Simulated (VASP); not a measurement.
# MgRh (Pm-3m) in VASP: settings compared, part 2 of 2

VASP 6.6.1.

## Step 4: Single point, r2SCAN+D3(BJ)

This run uses another cell than the first one, of 13.01 Å³/atom.

The input, POSCAR:

```
MgRh
1.0
    2.9632464994      0.0000000000      0.0000000000
    0.0000000000      2.9632464994      0.0000000000
    0.0000000000      0.0000000000      2.9632464994
Mg Rh
1 1
Direct
    0.0000000000      0.0000000000      0.0000000000
    0.5000000000      0.5000000000      0.5000000000
```

The input, INCAR.step1:

```
SYSTEM = MgRh
PREC = Accurate
ENCUT = 660
ISMEAR = -1
SIGMA = 0.1
LREAL = .FALSE.
LASPH = .TRUE.
NELM = 120
NBANDS = 20
GGA = PE
ALGO = Normal
EDIFF = 1E-5
LWAVE = .TRUE.
LCHARG = .FALSE.
GGA_COMPAT = .FALSE.
```

The input, INCAR.step2:

```
SYSTEM = MgRh
PREC = Accurate
ENCUT = 660
EDIFF = 1E-6
ISMEAR = -1
SIGMA = 0.1
LREAL = .FALSE.
LASPH = .TRUE.
NELM = 120
ALGO = Normal
ISIF = 2
LWAVE = .FALSE.
LCHARG = .FALSE.
METAGGA = R2SCAN
LMIXTAU = .TRUE.
IVDW = 12
VDW_S6 = 1.0
VDW_S8 = 0.78981345
VDW_A1 = 0.49484001
VDW_A2 = 5.73083694
NBANDS = 20
ISTART = 1
GGA_COMPAT = .FALSE.
```

The input, KPOINTS:

```
Automatic mesh
0
G
  16 16 16
  0 0 0
```

Potentials or basis: VASP PAW PBE potentials, release 64 (Mg_sv, Rh_sv_GW).

Launch:

```
$ cat potpaw_PBE.64/Mg_sv/POTCAR potpaw_PBE.64/Rh_sv_GW/POTCAR > POTCAR
$ cp INCAR.step1 INCAR
$ mpirun -np 1 vasp_std > vasp.out
$ cp INCAR.step2 INCAR
$ mpirun -np 1 vasp_std > vasp.out
```

OUTCAR:

```text
SYSTEM = MgRh
   PREC = Accurate
   ENCUT = 660
   EDIFF = 1E-6
   ISMEAR = -1
   LREAL = .FALSE.
   LASPH = .TRUE.
   NELM = 120
   ISIF = 2
   METAGGA = R2SCAN
   IVDW = 12
   ISTART = 1
 IVDW          = 12

 ion  position               nearest neighbor table
   1  0.000  0.000  0.000-
   2  0.500  0.500  0.500-

  LATTYP: Found a simple cubic cell.
 ALAT       =     2.9632464994

  Lattice vectors:

 A1 = (   2.9632464994,   0.0000000000,   0.0000000000)
 A2 = (   0.0000000000,   2.9632464994,   0.0000000000)
 A3 = (   0.0000000000,   0.0000000000,   2.9632464994)

Analysis of symmetry for initial positions (statically):
=====================================================================
 Subroutine PRICEL returns:
 Original cell was already a primitive cell.

 Routine SETGRP: Setting up the symmetry group for a
 simple cubic supercell.

 Subroutine GETGRP returns: Found 48 space group operations
 (whereof 48 operations were pure point group operations)
 out of a pool of 48 trial point group operations.

The static configuration has the point symmetry O_h .

Analysis of symmetry for dynamics (positions and initial velocities):
=====================================================================
 Subroutine PRICEL returns:
 Original cell was already a primitive cell.

 Routine SETGRP: Setting up the symmetry group for a
 simple cubic supercell.

 Subroutine GETGRP returns: Found 48 space group operations
 (whereof 48 operations were pure point group operations)
 out of a pool of 48 trial point group operations.

The dynamic configuration has the point symmetry O_h .

 Subroutine INISYM returns: Found 48 space group operations
 (whereof 48 operations are pure point group operations),
 and found     1 'primitive' translations

[... 105 lines left out ...]
   NELECT =      27.0000    total number of electrons
   NUPDOWN=      -1.0000    fix difference up-down
   EMIN   =  10.00;   EMAX   =-10.00  energy-range for DOS
   EFERMI =   0.00;   METHOD = LEGACY
   ISMEAR =    -1;   SIGMA  =   0.10  broadening in eV -4-tet -1-fermi 0-gaus
   EFERMI_NEDOS =   21; number of points for ismear=-14 and -15
   IALGO  =     38    algorithm
   IMIX   =      4    mixing-type and parameters
     AMIX     =   0.40;   BMIX     =  1.00
     AMIX_MAG =   1.60;   BMIX_MAG =  1.00
  volume/ion in A,a.u.               =      13.01        87.80
  Fermi-wavevector in a.u.,A,eV,Ry     =   1.657404  3.132039 37.375028  2.746987
  Thomas-Fermi vector in A             =   2.745162
   LORBIT       =      0    0 simple, 1 ext, 2 COOP (PROOUT), +10 PAW based schemes
   METAGGA = R2SCAN    functional components
   LHFCALC =     F    Hartree Fock is set to
   AEXX    =    0.0000 exact exchange contribution
   IVDW    =    12    specifies the selected vdW correction
   LEPSILON=     F    determine dielectric tensor
   LRPA    =     F    only Hartree local field effects (RPA)
 non-spin polarized calculation
  energy-cutoff  :      660.00
  volume of cell :       26.02
 maximum number of plane-waves:      1024
 NGX is ok and might be reduce to    28
   NGX = 13   NGY = 13   NGZ = 13

 number of electron      26.9999984 magnetization

 Free energy of the ion-electron system (eV)
  ---------------------------------------------------
  ext. energy  EPLUGINS =         0.00000000
  ---------------------------------------------------
  free energy    TOTEN  =       -28.19759751 eV

  energy without entropy =      -28.16538632  energy(sigma->0) =      -28.18149192

 E-fermi :   7.4120     XC(G=0): -13.6802

 val. band max:        7.4089028254   @ k =   0.5000   0.2500   0.0625
 cond. band min:       7.4186548502   @ k =   0.4375   0.4375   0.0625
 fundamental gap:      0.0097520248
 Fermi energy:         7.4120259358

 k-point     1 :       0.0000    0.0000    0.0000
  band No.  band energies     occupation
      1     -72.2758      2.00000
      2     -69.3858      2.00000
      3     -39.3523      2.00000
      4     -39.3523      2.00000
      5     -39.3523      2.00000
      6     -34.4966      2.00000
[... 541 lines left out ...]
     19      23.4906      0.00000
     20      25.2900      0.00000

 [... further k-points ...]

------------------------ aborting loop because EDIFF is reached ----------------------------------------

 Edisp (eV)   -0.55110

 E8    (eV) :    -0.1933

  FORCE on cell =-STRESS in cart. coord.  units (eV):
  Direction    XX          YY          ZZ          XY          YZ          ZX
  --------------------------------------------------------------------------------------
  -------------------------------------------------------------------------------------
  Total       2.90992     2.90992     2.90992     0.00000     0.00000    -0.00000
  in kB     179.17934   179.17934   179.17934     0.00000     0.00000    -0.00000
  external pressure =      179.18 kB  Pullay stress =        0.00 kB

 VOLUME and BASIS-vectors are now :
 -----------------------------------------------------------------------------
  energy-cutoff  :      660.00
  volume of cell :       26.02
      direct lattice vectors                 reciprocal lattice vectors
     2.963246499  0.000000000  0.000000000     0.337467707  0.000000000  0.000000000
     0.000000000  2.963246499  0.000000000     0.000000000  0.337467707  0.000000000
     0.000000000  0.000000000  2.963246499     0.000000000  0.000000000  0.337467707

 POSITION                                       TOTAL-FORCE (eV/Angst)
 -----------------------------------------------------------------------------------
      0.00000      0.00000      0.00000         0.000000      0.000000      0.000000
      1.48162      1.48162      1.48162         0.000000      0.000000      0.000000
 -----------------------------------------------------------------------------------
    total drift:                                0.000000      0.000000      0.000000

  FREE ENERGIE OF THE ION-ELECTRON SYSTEM (eV)
  ---------------------------------------------------
  free  energy   TOTEN  =       -28.7486967532 eV

  energy  without entropy=      -28.7164855623  energy(sigma->0) =      -28.73259116
```

Run time: 9.4 min. Hardware: 1 thread of AMD EPYC 7R43 (Zen 3), shared host; peak memory 0.27 GiB.

Results:

| Quantity | Value |
| --- | --- |
| Free energy | -28.7487 eV |
| Pressure | 17.9 GPa |
| Band gap on the k mesh | zero (an odd number of electrons rules out a gap without spin polarisation) |
| Dispersion energy per atom | -0.276 eV |

Caveat: three body term missing; the cell stands under pressure; the PAW data sets were made with another functional, which shifts forces and pressure a little.

## Step 5: The runs side by side

| task | level | potentials or basis | cell | cutoff (eV) | mended | gap on the mesh (eV) | pressure (GPa) |
| --- | --- | --- | --- | --- | --- | --- | --- |
| relaxation of cell and atoms | r2SCAN | VASP PAW PBE potentials, release 64 (Mg, Rh_pv) | relaxed to 20 GPa from a = 3.091 Å, 2 atoms | 600 | - | none | 20.0 |
| single point | r2SCAN+D3(BJ) | VASP PAW PBE potentials, release 64 (Mg_sv, Rh_sv_GW) | a = 2.963 Å, 2 atoms | 750 | yes | none | 17.8 |
| single point | r2SCAN+D3(BJ) | VASP PAW PBE potentials, release 64 (Mg_sv, Rh_sv_GW) | a = 2.963 Å, 2 atoms | 660 | - | none | 17.9 |

Alike in all rows: no spin polarisation; k mesh 16 × 16 × 16; smearing fermi-dirac 0.1 eV.

Caveats: the PAW data sets were made with another functional, which shifts forces and pressure a little; three body term missing (at least some runs); the cell stands under pressure (at least some runs); the cell is relaxed towards a set pressure, so the run minimises the enthalpy, not the energy (at least some runs).

Absolute energies hang on the potentials; compare differences alone.
